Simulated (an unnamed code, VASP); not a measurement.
# GaPO4 in two plane-wave programs, part 2 of 3

Wanted: the spread between two codes on one cell, functional and k mesh. The cell is taken from a series of runs on this material, whose earlier steps may have relaxed, scaled, displaced or heated it; both programs get it as it stands.

VASP 6.6.1 and the unnamed code.

So far: The starting structure; the unnamed code: relaxation of cell and atoms, BLYP with D3(BJ).

## 3. VASP: relaxation of cell and atoms, BLYP with D3(BJ)

Level of this step: BLYP with D3(BJ); plane waves and PAW (Ga_d, P, O) (VASP).

The same cell, functional (in two slightly different forms), mesh and smearing now go to VASP, with its own data sets.

Lines of VASP's logs that name or quote its potential files are left out.

Input file INCAR:

```
SYSTEM = GaPO4
PREC = Accurate
ENCUT = 600
EDIFF = 1E-07
NELM = 120
ISMEAR = 0
SIGMA = 0.02
LREAL = .FALSE.
ALGO = Normal
GGA = B5
ALDAX = 1
AGGAX = 1
AGGAC = 1
ALDAC = 0
IVDW = 12
VDW_S6 = 1
VDW_S8 = 2.6996
VDW_A1 = 0.4298
VDW_A2 = 4.2359
NBANDS = 81
LORBIT = 11
LWAVE = .FALSE.
LCHARG = .FALSE.
ISIF = 3
IBRION = 2
NSW = 80
EDIFFG = -0.005
LASPH = .TRUE.
GGA_COMPAT = .FALSE.
NELMIN = 4
EFERMI = MIDGAP
KPAR = 4
```

Input file POSCAR:

```
GaPO4
1.0
    4.8990000000      0.0000000000      0.0000000000
   -2.4495000000      4.2426580000      0.0000000000
    0.0000000000      0.0000000000     11.0340000000
Ga P O
3 3 12
Direct
    0.4564999294      0.0000000904      0.3333333333
    0.9999999320      0.4565000879      0.6666666667
    0.5434999345      0.5435000930      1.0000000000
    0.4557999096      0.0000000904      0.8333333333
    0.9999999320      0.4558000681      0.1666666667
    0.5441999543      0.5442001128      0.5000000000
    0.4068999314      0.3169000962      0.3927999819
    0.6830999262      0.0900000842      0.7261333152
    0.9099999382      0.5931000910      0.0594666485
    0.3168999377      0.4069000899      0.6072000181
    0.0899999257      0.6831000847      0.2738666848
    0.5930999325      0.9100000967      0.9405333515
    0.4086999560      0.2714001113      0.8722999819
    0.7285999111      0.1373000937      0.2056333152
    0.8626999287      0.5913000664      0.5389666485
    0.2713999528      0.4087001145      0.1277000181
    0.1372999352      0.7286000696      0.7943666848
    0.5912999079      0.8627000872      0.4610333515
```

Input file KPOINTS:

```
Automatic mesh
0
Gamma
6 6 2
0 0 0
```

Potentials, in the order of the species: Ga_d, P and O (PBE family, release 64).

Launch:

```
$ mpirun -np 4 vasp_std
```

Numbers of over 12 decimals in the logs are rounded to 6 here.

The log of the run:

```text
[banner, memory and clock lines left out]
running    4 mpi-ranks, on    1 nodes
 distrk:  each k-point on    1 cores,    4 groups
 distr:  one band on    1 cores,    1 groups

 POSCAR found type information on POSCAR GaP O
 POSCAR found :  3 types and      18 ions
|                                                                             |
|               ----> ADVICE to this user running VASP <----                  |
|                                                                             |
|     You have a (more or less) 'large supercell' and for larger cells it     |
|     might be more efficient to use real-space projection operators.         |
|     Therefore, try LREAL= Auto in the INCAR file.                           |
|     Mind: For very accurate calculation, you might also keep the            |
|     reciprocal projection scheme (i.e. LREAL=.FALSE.).                      |
|                                                                             |

|                                                                             |
|               ----> ADVICE to this user running VASP <----                  |
|                                                                             |
|     You enforced a specific xc type in the INCAR file but a different       |
|     [... a line on the potential file left out ...]
|     I HOPE YOU KNOW WHAT YOU ARE DOING!                                     |
|                                                                             |

 LDA part: xc-table for (Slater(with rela. corr.)+VWN5), standard interpolation
 POSCAR, INCAR and KPOINTS ok, starting setup
 FFT: planning ... GRIDC
 FFT: planning ... GRID_SOFT
 FFT: planning ... GRID
 WAVECAR not read
 entering main loop
       N       E                     dE             d eps       ncg     rms          rms(c)
DAV:   1     0.196610595804E+04    0.19661E+04   -0.61637E+04  2828   0.233E+03
DAV:   2     0.291442485910E+03   -0.16747E+04   -0.15180E+04  2572   0.754E+02
DAV:   3    -0.101573221922E+03   -0.39302E+03   -0.38313E+03  2638   0.261E+02
DAV:   4    -0.134726357369E+03   -0.33153E+02   -0.32805E+02  2968   0.835E+01
DAV:   5    -0.136011316520E+03   -0.12850E+01   -0.12802E+01  3252   0.155E+01    0.408E+01
DAV:   6    -0.114422915310E+03    0.21588E+02   -0.73628E+01  3984   0.716E+01    0.193E+01
DAV:   7    -0.115188163337E+03   -0.76525E+00   -0.11040E+01  2702   0.118E+01    0.654E+00
DAV:   8    -0.115111651422E+03    0.76512E-01   -0.98915E-01  3535   0.599E+00    0.237E+00
DAV:   9    -0.115103022674E+03    0.86287E-02   -0.18226E-01  4110   0.435E+00    0.394E-01
DAV:  10    -0.115103481027E+03   -0.45835E-03   -0.22541E-02  3219   0.118E+00    0.215E-01
DAV:  11    -0.115103651086E+03   -0.17006E-03   -0.33486E-03  3608   0.316E-01    0.963E-02
DAV:  12    -0.115103740654E+03   -0.89568E-04   -0.53803E-04  2735   0.133E-01    0.406E-02
DAV:  13    -0.115103747603E+03   -0.69492E-05   -0.62602E-05  3952   0.111E-01    0.988E-03
DAV:  14    -0.115103748715E+03   -0.11117E-05   -0.14609E-05  3038   0.221E-02    0.483E-03
DAV:  15    -0.115103749196E+03   -0.48184E-06   -0.18005E-06  3320   0.135E-02    0.238E-03
DAV:  16    -0.115103749082E+03    0.11434E-06   -0.44995E-07  2549   0.940E-03    0.723E-04
DAV:  17    -0.115103749084E+03   -0.22847E-08   -0.17993E-07  1752   0.260E-03
   1 F= -.12045323E+03 E0= -.12045323E+03  d E =-.120453E+03
[... from here on, the cycles between the ionic steps are left out ...]
  27 F= -.12072548E+03 E0= -.12072548E+03  d E =-.164691E-03
  28 F= -.12072567E+03 E0= -.12072567E+03  d E =-.354191E-03
  29 F= -.12072578E+03 E0= -.12072578E+03  d E =-.466400E-03
  30 F= -.12072595E+03 E0= -.12072595E+03  d E =-.166792E-03
  31 F= -.12072595E+03 E0= -.12072595E+03  d E =-.166638E-03
  32 F= -.12072603E+03 E0= -.12072603E+03  d E =-.821177E-04
  33 F= -.12072603E+03 E0= -.12072603E+03  d E =-.846285E-04
  34 F= -.12072607E+03 E0= -.12072607E+03  d E =-.375493E-04
  35 F= -.12072607E+03 E0= -.12072607E+03  d E =-.394829E-04
  36 F= -.12072608E+03 E0= -.12072608E+03  d E =-.917711E-05
 trial-energy change:   -0.000009  1 .order   -0.000006   -0.000014    0.000002
 step:   0.5887(harm=  0.5446)  dis= 0.00020  next Energy=  -120.726078 (dE=-0.924E-05)
 bond charge predicted
       N       E                     dE             d eps       ncg     rms          rms(c)
DAV:   1    -0.115342218735E+03    0.51499E-04   -0.10364E-05  2881   0.160E-02    0.220E-03
DAV:   2    -0.115342218657E+03    0.78515E-07   -0.52444E-07  2355   0.492E-03    0.829E-04
DAV:   3    -0.115342218625E+03    0.31974E-07   -0.72704E-08  1447   0.130E-03    0.356E-04
DAV:   4    -0.115342218619E+03    0.54824E-08   -0.12858E-08  1431   0.840E-04
  37 F= -.12072608E+03 E0= -.12072608E+03  d E =-.901927E-05
 curvature:  -0.28 expect dE=-0.380E-05 dE for cont linesearch -0.131E-07
 trial: gam= 0.68631 g(F)=  0.980E-05 g(S)=  0.371E-05 ort =-0.122E-05 (trialstep = 0.618E+00)
 search vector abs. value=  0.270E-04
 reached required accuracy - stopping structural energy minimisation
```

OUTCAR, selected parts (step 3):

```text
ion  position               nearest neighbor table
   1  0.456  0.000  0.333-  11 1.81   7 1.81  14 1.82  18 1.82
   2  1.000  0.457  0.667-   8 1.81  10 1.81  17 1.82  15 1.82
   3  0.543  0.544  0.000-  12 1.81   9 1.81  13 1.82  16 1.82
   4  0.456  0.000  0.833-  17 1.52  13 1.52   8 1.53  12 1.53
   5  1.000  0.456  0.167-  14 1.52  16 1.52  11 1.53   9 1.53
   6  0.544  0.544  0.500-  18 1.52  15 1.52   7 1.53  10 1.53
   7  0.407  0.317  0.393-   6 1.53   1 1.81
   8  0.683  0.090  0.726-   4 1.53   2 1.81
   9  0.910  0.593  0.059-   5 1.53   3 1.81
  10  0.317  0.407  0.607-   6 1.53   2 1.81
  11  0.090  0.683  0.274-   5 1.53   1 1.81
  12  0.593  0.910  0.941-   4 1.53   3 1.81
  13  0.409  0.271  0.872-   4 1.52   3 1.82
  14  0.729  0.137  0.206-   5 1.52   1 1.82
  15  0.863  0.591  0.539-   6 1.52   2 1.82
  16  0.271  0.409  0.128-   5 1.52   3 1.82
  17  0.137  0.729  0.794-   4 1.52   2 1.82
  18  0.591  0.863  0.461-   6 1.52   1 1.82

  LATTYP: Found a hexagonal cell.
 ALAT       =     4.8990000000
 C/A-ratio  =     2.2522963870

 Subroutine GETGRP returns: Found  6 space group operations
 (whereof  2 operations were pure point group operations)

The static configuration has the point symmetry C_2 .
 The point group associated with its full space group is D_3 .

 Found     14 irreducible k-points:

   k-points           NKPTS =     14   k-points in BZ     NKDIM =     14   number of bands    NBANDS=     81

   dimension x,y,z NGX =    40 NGY =   40 NGZ =   90
   dimension x,y,z NGXF=    80 NGYF=   80 NGZF=  180

   ENCUT  =  600.0 eV  44.10 Ry    6.64 a.u.   9.78  9.78 22.04*2*pi/ulx,y,z

   NELECT =     126.0000    total number of electrons

 k-points in reciprocal lattice and weights: Automatic mesh
   0.00000000  0.00000000  0.00000000       0.014
   0.16666667  0.00000000  0.00000000       0.083
   0.33333333 -0.00000000  0.00000000       0.083
   0.50000000  0.00000000  0.00000000       0.042
   0.16666667  0.16666667  0.00000000       0.083
   0.33333333  0.16666667  0.00000000       0.167
   0.33333333  0.33333333  0.00000000       0.028
   0.00000000  0.00000000  0.50000000       0.014
   0.16666667  0.00000000  0.50000000       0.083
[...]
0.33333333  0.16666667  0.50000000       0.167
   0.33333333  0.33333333  0.50000000       0.028

 Edisp (eV)   -5.38381

 average (electrostatic) potential at core
       1 -67.0903       2 -67.0903       3 -67.0903       4 -87.7344       5 -87.7344
       6 -87.7344       7 -72.5989       8 -72.5988       9 -72.5989      10 -72.5989
      11 -72.5989      12 -72.5988      13 -72.6152      14 -72.6151      15 -72.6151
      16 -72.6151      17 -72.6151      18 -72.6152

 E-fermi :   3.4163

 k-point     1 :       0.0000    0.0000    0.0000
  band No.  band energies     occupation
    ...
     59       0.6761      2.00000
     60       0.6761      2.00000
     61       0.9924      2.00000
     62       1.1184      2.00000
     63       1.1184      2.00000
     64       5.6502      0.00000
     65       7.2797      0.00000
     66       7.2797      0.00000
     67       9.7088      0.00000
     68       9.7088      0.00000
    ...

 k-point     2 :       0.1667    0.0000    0.0000
  band No.  band energies     occupation
    ...
     59       0.6639      2.00000
     60       0.7223      2.00000
     61       0.9844      2.00000
     62       1.0958      2.00000
     63       1.1430      2.00000
     64       6.0506      0.00000
     65       7.3301      0.00000
     66       7.4377      0.00000
     67       9.6278      0.00000
     68       9.7855      0.00000
    ...

 k-point     3 :       0.3333   -0.0000    0.0000
  band No.  band energies     occupation
    ...
     59       0.7924      2.00000
     60       0.8261      2.00000
     61       1.0340      2.00000
     62       1.0965      2.00000
     63       1.1707      2.00000
     64       6.8529      0.00000
     65       7.3843      0.00000
     66       7.6931      0.00000
     67       9.4223      0.00000
     68       9.8316      0.00000
    ...

 Edisp (eV)   -5.38386

  Total      -0.02239    -0.02239     0.01950     0.00000     0.00000     0.00000
  in kB      -0.15680    -0.15680     0.13660     0.00000     0.00000     0.00000
  external pressure =       -0.06 kB  Pullay stress =        0.00 kB

  energy-cutoff  :      600.00
  volume of cell :      228.74
      direct lattice vectors                 reciprocal lattice vectors
     4.871986522  0.000000000  0.000000000     0.205255083  0.118504090  0.000000000
    -2.435993261  4.219263650  0.000000000    -0.000000000  0.237008180  0.000000000
    -0.000000000 -0.000000000 11.127387103    -0.000000000 -0.000000000  0.089868357

 POSITION                                       TOTAL-FORCE (eV/Angst)
 -----------------------------------------------------------------------------------
      2.19169      0.00000      3.70913         0.000277      0.000000     -0.000000
      3.77614      1.89806      7.41826        -0.000138      0.000240     -0.000000
      1.34015      2.32121      0.00000        -0.000138     -0.000240     -0.000000
      2.18199      0.00000      9.27282        -0.001792      0.000000     -0.000000
      3.78099      1.88966      1.85456         0.000896     -0.001552     -0.000000
      1.34500      2.32960      5.56369         0.000896      0.001552     -0.000000
      1.16957      1.39652      4.34085         0.000134      0.000325     -0.002806
      3.07778      0.31462      8.04998        -0.000349     -0.000047     -0.002806
      3.06063      2.50812      0.63172         0.000215     -0.000278     -0.002806
      0.62464      1.71114      6.78654         0.000215      0.000278      0.002806
     -1.26642      2.82274      3.07741         0.000134     -0.000325      0.002806
      0.64178      3.90465     10.49567        -0.000349      0.000047      0.002806
      1.26531      1.18411      9.65818         0.003989     -0.000630     -0.002816
      3.21386      0.50374      2.23992        -0.001449      0.003769     -0.002816
      2.82881      2.53142      5.94905        -0.002540     -0.003139     -0.002816
      0.39281      1.68785      1.46921        -0.002540      0.003139      0.002816
     -1.17068      3.03515      8.88747         0.003989      0.000630      0.002816
      0.77787      3.71553      5.17834        -0.001449     -0.003769      0.002816
 -----------------------------------------------------------------------------------
    total drift:                                0.005784     -0.004188     -0.000474

  FREE ENERGIE OF THE ION-ELECTRON SYSTEM (eV)
  ---------------------------------------------------
  free  energy   TOTEN  =      -120.7260782352 eV

  energy  without entropy=     -120.7260782352  energy(sigma->0) =     -120.72607824

 reached required accuracy - stopping structural energy minimisation

 total charge
# of ion       s       p       d       tot
------------------------------------------
    1        0.673   0.769  10.254  11.696
    2        0.673   0.769  10.254  11.696
    3        0.673   0.769  10.254  11.696
    4        0.896   1.480   0.000   2.376
    5        0.896   1.480   0.000   2.376
    6        0.896   1.480   0.000   2.376
    7        1.547   3.625   0.000   5.172
    8        1.547   3.625   0.000   5.172
    9        1.547   3.625   0.000   5.172
   10        1.547   3.625   0.000   5.172
   11        1.547   3.625   0.000   5.172
   12        1.547   3.625   0.000   5.172
   13        1.549   3.618   0.000   5.167
   14        1.549   3.618   0.000   5.167
   15        1.549   3.618   0.000   5.167
   16        1.549   3.618   0.000   5.167
   17        1.549   3.618   0.000   5.167
   18        1.549   3.618   0.000   5.167
--------------------------------------------------
tot         23.284  50.205  30.762 104.251

[... 3 further parts left out ...]
```

CONTCAR:

```
GaPO4
   1.00000000000000
     4.8719865222691547    0.0000000000000000    0.0000000000000000
    -2.4359932611345774    4.2192636500967167    0.0000000000000000
    -0.0000000000000000   -0.0000000000000000   11.1273871030075533
  Ga              P               O
     3     3    12
Direct
     0.4498549325293237    0.0000000904000004    0.3333333332999970
     0.9999999320031456    0.4498550910356046    0.6666666667000030
     0.5501449313675336    0.5501450898643907    0.0000000000000000
     0.4478650727222986    0.0000000904000004    0.8333333332999970
     0.9999999319969010    0.4478652312160911    0.1666666667000030
     0.5521347911808029    0.5521349496839046    0.5000000000000000
     0.4055541210945407    0.3309870506568622    0.3901047292909635
     0.6690129717435962    0.0745673194596658    0.7234380625909671
     0.9254327029618640    0.5944459012834691    0.0567713958909646
     0.3309868921783897    0.4055542796165262    0.6098952707090370
     0.0745671609376806    0.6690131302431399    0.2765619374090324
     0.5944457427839320    0.9254328614403368    0.9432286041090359
     0.4000333852503575    0.2806440538049534    0.8679647493353179
     0.7193559685892063    0.1193895804720645    0.2012980826353148
     0.8806104419604370    0.5999666371229797    0.5346314159353190
     0.2806438953374594    0.4000335437770229    0.1320352506646822
     0.1193894219453992    0.7193561270950419    0.7987019173646780
     0.5999664786171436    0.8806106004279307    0.4653685840646808
```

The run keeps the 6 symmetry operations of its start, so it cannot find a distortion of lower symmetry.

## 4. Comparison

Known differences besides the potentials themselves: the cutoff is 420 eV in the unnamed code and 600 eV in VASP; the unnamed code makes its cores anew for this functional, VASP keeps those of its PBE data sets; VASP's log shows a relativistic correction to its local exchange, the unnamed code's none; the unnamed code adds a Pulay correction to the stress that steers its cell, VASP none. Total energies have different zeros and are not compared.

The two programs side by side:

```
                                         quantity  unnamed   VASP  difference
                                      volume (Å³)  229.04  228.74     +0.13 %
edge a after relaxation, in the typed setting (Å)   4.879   4.872     +0.14 %
edge c after relaxation, in the typed setting (Å)  11.112  11.127     -0.14 %
```

## 5. The unnamed code: relaxation of cell and atoms, PBE with D3(BJ)

The relaxed volume is the usual yardstick between codes: in a stiff, nearly cubic crystal its relative difference is about their pressure difference at one cell divided by the bulk modulus.

The cell is taken from a series of runs on this material, whose earlier steps may have relaxed, scaled, displaced or heated it; both programs get it as it stands.

Input file input.yaml:

```yaml
crystal:
  lattice:
    - [4.899, 0.0, 0.0]
    - [-2.4495, 4.2426584531, 0.0]
    - [0.0, 0.0, 11.034]
  atoms:
    - { symbol: Ga, position: [0.4565, 0.0, 0.3333333333] }
    - { symbol: Ga, position: [0.0, 0.4565, 0.6666666667] }
    - { symbol: Ga, position: [0.5435, 0.5435, 0.0] }
    - { symbol: P, position: [0.4558, 0.0, 0.8333333333] }
    - { symbol: P, position: [0.0, 0.4558, 0.1666666667] }
    - { symbol: P, position: [0.5442, 0.5442, 0.5] }
    - { symbol: O, position: [0.4069, 0.3169, 0.3928] }
    - { symbol: O, position: [0.6831, 0.09, 0.7261333333] }
    - { symbol: O, position: [0.91, 0.5931, 0.0594666667] }
    - { symbol: O, position: [0.3169, 0.4069, 0.6072] }
    - { symbol: O, position: [0.09, 0.6831, 0.2738666667] }
    - { symbol: O, position: [0.5931, 0.91, 0.9405333333] }
    - { symbol: O, position: [0.4087, 0.2714, 0.8723] }
    - { symbol: O, position: [0.7286, 0.1373, 0.2056333333] }
    - { symbol: O, position: [0.8627, 0.5913, 0.5389666667] }
    - { symbol: O, position: [0.2714, 0.4087, 0.1277] }
    - { symbol: O, position: [0.1373, 0.7286, 0.7943666667] }
    - { symbol: O, position: [0.5913, 0.8627, 0.4610333333] }
kpoints:
  mp_grid: { grid: [6, 6, 2] }
hamiltonian:
  xc: pbe
  dispersion: d3bj
scf:
  occupations: { method: gaussian, width: 0.02 }
output:
  forces: true
  stress: true
  eigenvalues: true
relax:
  adjacent_minimum: "off"
  f_tol: 0.005
  max_steps: 60
  cell: { stress_tol: 0.03 }
```

Launch:

```
$ dft run input.yaml --threads 8 --pin off --max-ram 32768MiB --backend cpu --events-out ev --progress --plain --runs-dir out
```

The log of the run:

```text
[...]
Crystal: 18 atoms, lattice volume = 229.339 Å³
Basis set: ecut = 420 eV, 4495 PW (Γ), exchange–correlation on 72×72×150 points (8 copies of the dense FFT grid, shifted against one another)
Bands: 81, of which v1, the nominal top of the filled ones, is band 63 counted from 1 (62 counted from 0)
Symmetry: 6 space group operations
[...]
- { symbol: O, position: [0.082402, 0.677580, 0.275735] }
    - { symbol: O, position: [0.595178, 0.917598, 0.942402] }
    - { symbol: O, position: [0.405683, 0.276782, 0.869839] }
    - { symbol: O, position: [0.723218, 0.128901, 0.203173] }
    - { symbol: O, position: [0.871099, 0.594317, 0.536506] }
    - { symbol: O, position: [0.276782, 0.405683, 0.130161] }
    - { symbol: O, position: [0.128901, 0.723218, 0.796827] }
    - { symbol: O, position: [0.594317, 0.871099, 0.463494] }
[key lines of the parts left out:]
SCF converged after 6 iterations
Free energy (F): -20435.906168 eV
Fermi energy:    5.510065 eV
P = ⅓ Tr σ = 0.0143 GPa (0.143 kbar)
```

It took 53 s on 8 threads of Arm Neoverse V1, shared host; peak memory 1.1 GiB.

(Part 2 of 3 ends here.)

[Lines on the potential files, build, host, timing and source positions are cut from VASP's logs without a mark.]

[Logs are printed without paths, hosts, clocks, repeated set-up lines and the standing remarks that a program may print on its own settings, such as how far it seeks lower states.]

[Hosts, paths, dates, database ids (printed as entryN), source tags and the programs' standing remarks are cut or masked in the printed files.]

[VASP runs that did not converge can be left out without a line of their own.]
